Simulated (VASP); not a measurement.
# CaPb (P4/mmm) in VASP: further runs, part 2 of 2

VASP 6.6.1.

## Step 3: Single point, PBEsol (31.98 Å³/atom)

Contents of INCAR:

```
PREC = Accurate
ENCUT = 520
EDIFF = 1E-7
ISMEAR = 0
SIGMA = 0.15
LREAL = False
LASPH = True
NELM = 80
ALGO = Fast
ISIF = 2
LWAVE = False
LCHARG = False
GGA = PS
NBANDS = 19
```

Contents of KPOINTS:

```
regular mesh
0
Gamma
  14 14 12
```

Contents of POSCAR:

```
CaPb
1.0
    3.5666879274      0.0000000000      0.0000000000
    0.0000000000      3.5666879274      0.0000000000
    0.0000000000      0.0000000000      5.0279599713
Ca Pb
1 1
Direct
    0.0000000000      0.0000000000      0.0000000000
    0.5000000000      0.5000000000      0.5000000000
```

Potentials or basis: VASP PAW PBE potentials, release 64 (Ca_sv, Pb_d).

Started as:

```
$ cat potpaw_PBE.64/Ca_sv/POTCAR potpaw_PBE.64/Pb_d/POTCAR > POTCAR
$ mpirun -np 1 vasp_std > vasp.out
```

OUTCAR:

```text
PREC = Accurate
   ENCUT = 520
   EDIFF = 1E-7
   ISMEAR = 0
   LREAL = False
   LASPH = True
   NELM = 80
   ISIF = 2
   GGA = PS

 ion  position               nearest neighbor table
   1  0.000  0.000  0.000-   2 3.56   2 3.56   2 3.56   2 3.56   2 3.56   2 3.56   2 3.56   2 3.56

   2  0.500  0.500  0.500-   1 3.56   1 3.56   1 3.56   1 3.56   1 3.56   1 3.56   1 3.56   1 3.56

  LATTYP: Found a simple tetragonal cell.
 ALAT       =     3.5666879274
 C/A-ratio  =     1.4097000000

  Lattice vectors:

 A1 = (   3.5666879274,   0.0000000000,   0.0000000000)
 A2 = (   0.0000000000,   3.5666879274,   0.0000000000)
 A3 = (   0.0000000000,   0.0000000000,   5.0279599713)

Analysis of symmetry for initial positions (statically):
=====================================================================
 Subroutine PRICEL returns:
 Original cell was already a primitive cell.

 Routine SETGRP: Setting up the symmetry group for a
 simple tetragonal supercell.

 Subroutine GETGRP returns: Found 16 space group operations
 (whereof 16 operations were pure point group operations)
 out of a pool of 16 trial point group operations.

The static configuration has the point symmetry D_4h.

Analysis of symmetry for dynamics (positions and initial velocities):
=====================================================================
 Subroutine PRICEL returns:
 Original cell was already a primitive cell.

 Routine SETGRP: Setting up the symmetry group for a
 simple tetragonal supercell.

 Subroutine GETGRP returns: Found 16 space group operations
 (whereof 16 operations were pure point group operations)
 out of a pool of 16 trial point group operations.
[... 112 lines left out ...]
   NELECT =      24.0000    total number of electrons
   NUPDOWN=      -1.0000    fix difference up-down
   EMIN   =  10.00;   EMAX   =-10.00  energy-range for DOS
   EFERMI =   0.00;   METHOD = LEGACY
   ISMEAR =     0;   SIGMA  =   0.15  broadening in eV -4-tet -1-fermi 0-gaus
   EFERMI_NEDOS =   21; number of points for ismear=-14 and -15
   IALGO  =     68    algorithm
   IMIX   =      4    mixing-type and parameters
     AMIX     =   0.40;   BMIX     =  1.00
     AMIX_MAG =   1.60;   BMIX_MAG =  1.00
  volume/ion in A,a.u.               =      31.98       215.82
  Fermi-wavevector in a.u.,A,eV,Ry     =   1.180786  2.231362 18.970002  1.394256
  Thomas-Fermi vector in A             =   2.317072
   LORBIT       =      0    0 simple, 1 ext, 2 COOP (PROOUT), +10 PAW based schemes
   GGA     = PS    functional components
   LHFCALC =     F    Hartree Fock is set to
   AEXX    =    0.0000 exact exchange contribution
   IVDW    =     0    specifies the selected vdW correction
   LEPSILON=     F    determine dielectric tensor
   LRPA    =     F    only Hartree local field effects (RPA)
 non-spin polarized calculation
 RMM-DIIS sequential band-by-band and
 Gauss-broadening in eV      SIGMA  =   0.15
  energy-cutoff  :      520.00
  volume of cell :       63.96
 maximum number of plane-waves:      1752
 NGX is ok and might be reduce to    28
   NGX = 13   NGY = 13   NGZ = 19

 number of electron      24.0000001 magnetization

 Free energy of the ion-electron system (eV)
  ---------------------------------------------------
  ext. energy  EPLUGINS =         0.00000000
  ---------------------------------------------------
  free energy    TOTEN  =        -7.13471295 eV

  energy without entropy =       -7.12328167  energy(sigma->0) =       -7.12899731

 E-fermi :   4.7637     XC(G=0):  -9.3766

 val. band max:        4.7555019229   @ k =   0.5000   0.0000   0.5000
 cond. band min:       4.7668958374   @ k =   0.2143   0.0000   0.4167
 fundamental gap:      0.0113939145
 Fermi energy:         4.7637063004

 k-point     1 :       0.0000    0.0000    0.0000
  band No.  band energies     occupation
      1     -36.8761      2.00000
      2     -17.9238      2.00000
      3     -17.8911      2.00000
      4     -17.8911      2.00000
      5     -11.8848      2.00000
      6     -11.7208      2.00000
[... 505 lines left out ...]
      6     -11.7105      2.00000
[... 11 lines left out ...]
     18       9.5256      0.00000
     19      10.1840      0.00000

 [... further k-points ...]

------------------------ aborting loop because EDIFF is reached ----------------------------------------

  FORCE on cell =-STRESS in cart. coord.  units (eV):
  Direction    XX          YY          ZZ          XY          YZ          ZX
  --------------------------------------------------------------------------------------
  -------------------------------------------------------------------------------------
  Total       -0.7607625     -0.7607625     -2.5793240      0.0000000      0.0000000     -0.0000000
  in kB      -19.0562580    -19.0562580    -64.6092131      0.0000000      0.0000000     -0.0000000
  external PRESSURE =     -34.2405764 kB  Pullay stress =       0.0000000 kB

 VOLUME and BASIS-vectors are now :
 -----------------------------------------------------------------------------
  energy-cutoff  :      520.00
  volume of cell :       63.96
      direct lattice vectors                 reciprocal lattice vectors
     3.566687927  0.000000000  0.000000000     0.280372160  0.000000000  0.000000000
     0.000000000  3.566687927  0.000000000     0.000000000  0.280372160  0.000000000
     0.000000000  0.000000000  5.027959971     0.000000000  0.000000000  0.198887820

 POSITION                                       TOTAL-FORCE (eV/Angst)
 -----------------------------------------------------------------------------------
      0.00000      0.00000      0.00000         0.000000      0.000000      0.000000
      1.78334      1.78334      2.51398         0.000000      0.000000      0.000000
 -----------------------------------------------------------------------------------
    total drift:                                0.000000      0.000000      0.000000

  FREE ENERGIE OF THE ION-ELECTRON SYSTEM (eV)
  ---------------------------------------------------
  free  energy   TOTEN  =        -7.1347129506 eV

  energy  without entropy=       -7.1232816722  energy(sigma->0) =       -7.12899731
```

stdout:

```text
POSCAR found type information on POSCAR CaPb
 POSCAR found :  2 types and       2 ions
[... 48 lines left out ...]
 num prob WARNING in EDDRMM: call to ZHEGV failed, returncode =   6  3     13
 num prob  num prob  num prob  num prob  num prob  num prob WARNING in EDDRMM: call to ZHEGV failed, returncode =   6  3     10
 num prob  num prob  num prob  num prob  num prob  num prob  num prob  num prob RMM:  23    -0.713471287159E+01   -0.10122E-06   -0.10467E-06 11601   0.383E-03    0.210E-04
 num prob  num prob  num prob  num prob  num prob  num prob  num prob  num prob  num prob  num prob  num prob  num prob  num prob  num prob  num prob  num prob  num prob  num prob  num prob  num prob  num prob  num prob  num prob  num prob  num prob  num prob  num prob  num prob  num prob  num prob  num prob  num prob  num prob  num prob  num prob  num prob  num prob  num prob RMM:  24    -0.713471295058E+01   -0.78993E-07   -0.67551E-07 10981   0.312E-03
```

Run time: 3.9 min. Hardware: 1 thread of Intel Xeon 6975P-C (Granite Rapids), shared host; peak memory 0.42 GiB.

What came out:

```yaml
Free_energy: -7.1347 eV
Pressure: -3.4 GPa
Band_gap_on_the_k_mesh: zero (bands 12 and 13 overlap by 2.63 eV)
```

Levels at points of the mesh, in eV from the Fermi level:
| k point | band 10 | band 11 | band 12 | band 13 | band 14 | band 15 |
| --- | --- | --- | --- | --- | --- | --- |
| (0.00, 0.00, 0.00) | -9.75 | -1.22 | -0.67 | 1.11 | 3.36 | 3.59 |
| (0.50, 0.00, 0.00) | -8.07 | -3.61 | -0.89 | 1.21 | 2.57 | 2.61 |
| (0.50, 0.50, 0.00) | -6.70 | -1.55 | -1.55 | 1.29 | 1.32 | 1.84 |
| (0.00, 0.00, 0.50) | -9.38 | -4.12 | 1.14 | 2.12 | 2.27 | 2.27 |
| (0.50, 0.00, 0.50) | -8.02 | -2.81 | -1.71 | -0.01 | 2.96 | 2.98 |
| (0.50, 0.50, 0.50) | -6.43 | -1.86 | -1.86 | -1.40 | 3.14 | 3.14 |

Caveat: the cell stands under tension; the PAW data sets were made with another functional, which shifts forces and pressure a little; spin-orbit coupling is left out, which moves the levels of the heavy elements.

## Step 4: Single point, PBEsol (26.27 Å³/atom)

This run uses another cell than the first one, of 26.27 Å³/atom.

Contents of INCAR:

```
  PREC = Accurate
  ENCUT = 520
  EDIFF = 1E-6
  ISMEAR = 0
  SIGMA = 0.15
  LREAL = F
  LASPH = T
  NELM = 100
  ALGO = Fast
  ISIF = 2
  LWAVE = F
  LCHARG = T
  GGA = PS
  LELF = T
  LVHAR = T
  NBANDS = 19
```

KPOINTS is that of step 3.

Contents of POSCAR:

```
CaPb
1.0
    3.4003049460      0.0000000000      0.0000000000
    0.0000000000      3.4003049460      0.0000000000
    0.0000000000      0.0000000000      4.5441675298
Ca Pb
1 1
Direct
    0.0000000000      0.0000000000      0.0000000000
    0.5000000000      0.5000000000      0.5000000000
```

Started as:

```
$ cat potpaw_PBE.64/Ca_sv/POTCAR potpaw_PBE.64/Pb_d/POTCAR > POTCAR
$ mpirun -np 1 vasp_std > vasp.out
```

Wall time 3.7 min (1 thread of Intel Xeon Platinum 8488C (Sapphire Rapids), shared host); peak memory 0.37 GiB.

The run converged. Its results:

```yaml
Free_energy: -7.2095 eV
Pressure: 3.9 GPa
Band_gap_on_the_k_mesh: zero (bands 12 and 13 overlap by 3.14 eV)
```

Stress tensor (GPa, compression positive):
```
4.58 0.00 0.00
0.00 4.58 0.00
0.00 0.00 2.43
```

Levels at points of the mesh, in eV from the Fermi level:
| k point | band 8 | band 9 | band 10 | band 11 | band 12 | band 13 | band 14 | band 15 | band 16 | band 17 |
| --- | --- | --- | --- | --- | --- | --- | --- | --- | --- | --- |
| (0.00, 0.00, 0.00) | -16.49 | -16.47 | -10.55 | -0.89 | -0.22 | 1.10 | 3.95 | 3.95 | 4.09 | 4.09 |
| (0.50, 0.00, 0.00) | -16.48 | -16.39 | -8.35 | -4.29 | -0.98 | 1.31 | 2.65 | 3.89 | 4.22 | 5.70 |
| (0.50, 0.50, 0.00) | -16.43 | -16.30 | -6.77 | -1.90 | -1.90 | 1.28 | 2.01 | 2.10 | 2.10 | 2.74 |
| (0.00, 0.00, 0.50) | -16.48 | -16.47 | -9.86 | -4.56 | 1.13 | 2.26 | 2.26 | 2.65 | 4.87 | 7.51 |
| (0.50, 0.00, 0.50) | -16.48 | -16.38 | -8.31 | -3.22 | -1.88 | 0.24 | 3.41 | 3.61 | 3.92 | 4.07 |
| (0.50, 0.50, 0.50) | -16.39 | -16.30 | -6.18 | -2.43 | -2.43 | -1.94 | 3.57 | 3.84 | 3.90 | 3.90 |

Caveat: the cell stands under pressure; the PAW data sets were made with another functional, which shifts forces and pressure a little; spin-orbit coupling is left out, which moves the levels of the heavy elements.

## Step 5: Summary

| cell | further INCAR settings | gap on the mesh (eV) | pressure (GPa) |
| --- | --- | --- | --- |
| a = 3.631, b = 3.631, c = 4.852 Å, 2 atoms | ALGO = Fast; EDIFF = 1e-06; NBANDS = 19 | none | -3.5 |
| a = 3.567, b = 3.567, c = 5.028 Å, 2 atoms | ALGO = Fast; EDIFF = 1e-07; NBANDS = 19 | none | -3.4 |
| a = 3.400, b = 3.400, c = 4.544 Å, 2 atoms | ALGO = Fast; EDIFF = 1e-06; NBANDS = 19 | none | 3.9 |

Alike in all rows: task single point; level PBEsol; potentials or basis VASP PAW PBE potentials, release 64 (Ca_sv, Pb_d); no spin polarisation; k mesh 14 × 14 × 12; cutoff (eV) 520; smearing gaussian 0.15 eV.

Caveats: the PAW data sets were made with another functional, which shifts forces and pressure a little; spin-orbit coupling is left out, which moves the levels of the heavy elements; the cell stands under tension (at least some runs); the cell stands under pressure (at least some runs).

Total energies depend on the potentials used, so only differences within one code and one set of settings carry meaning.
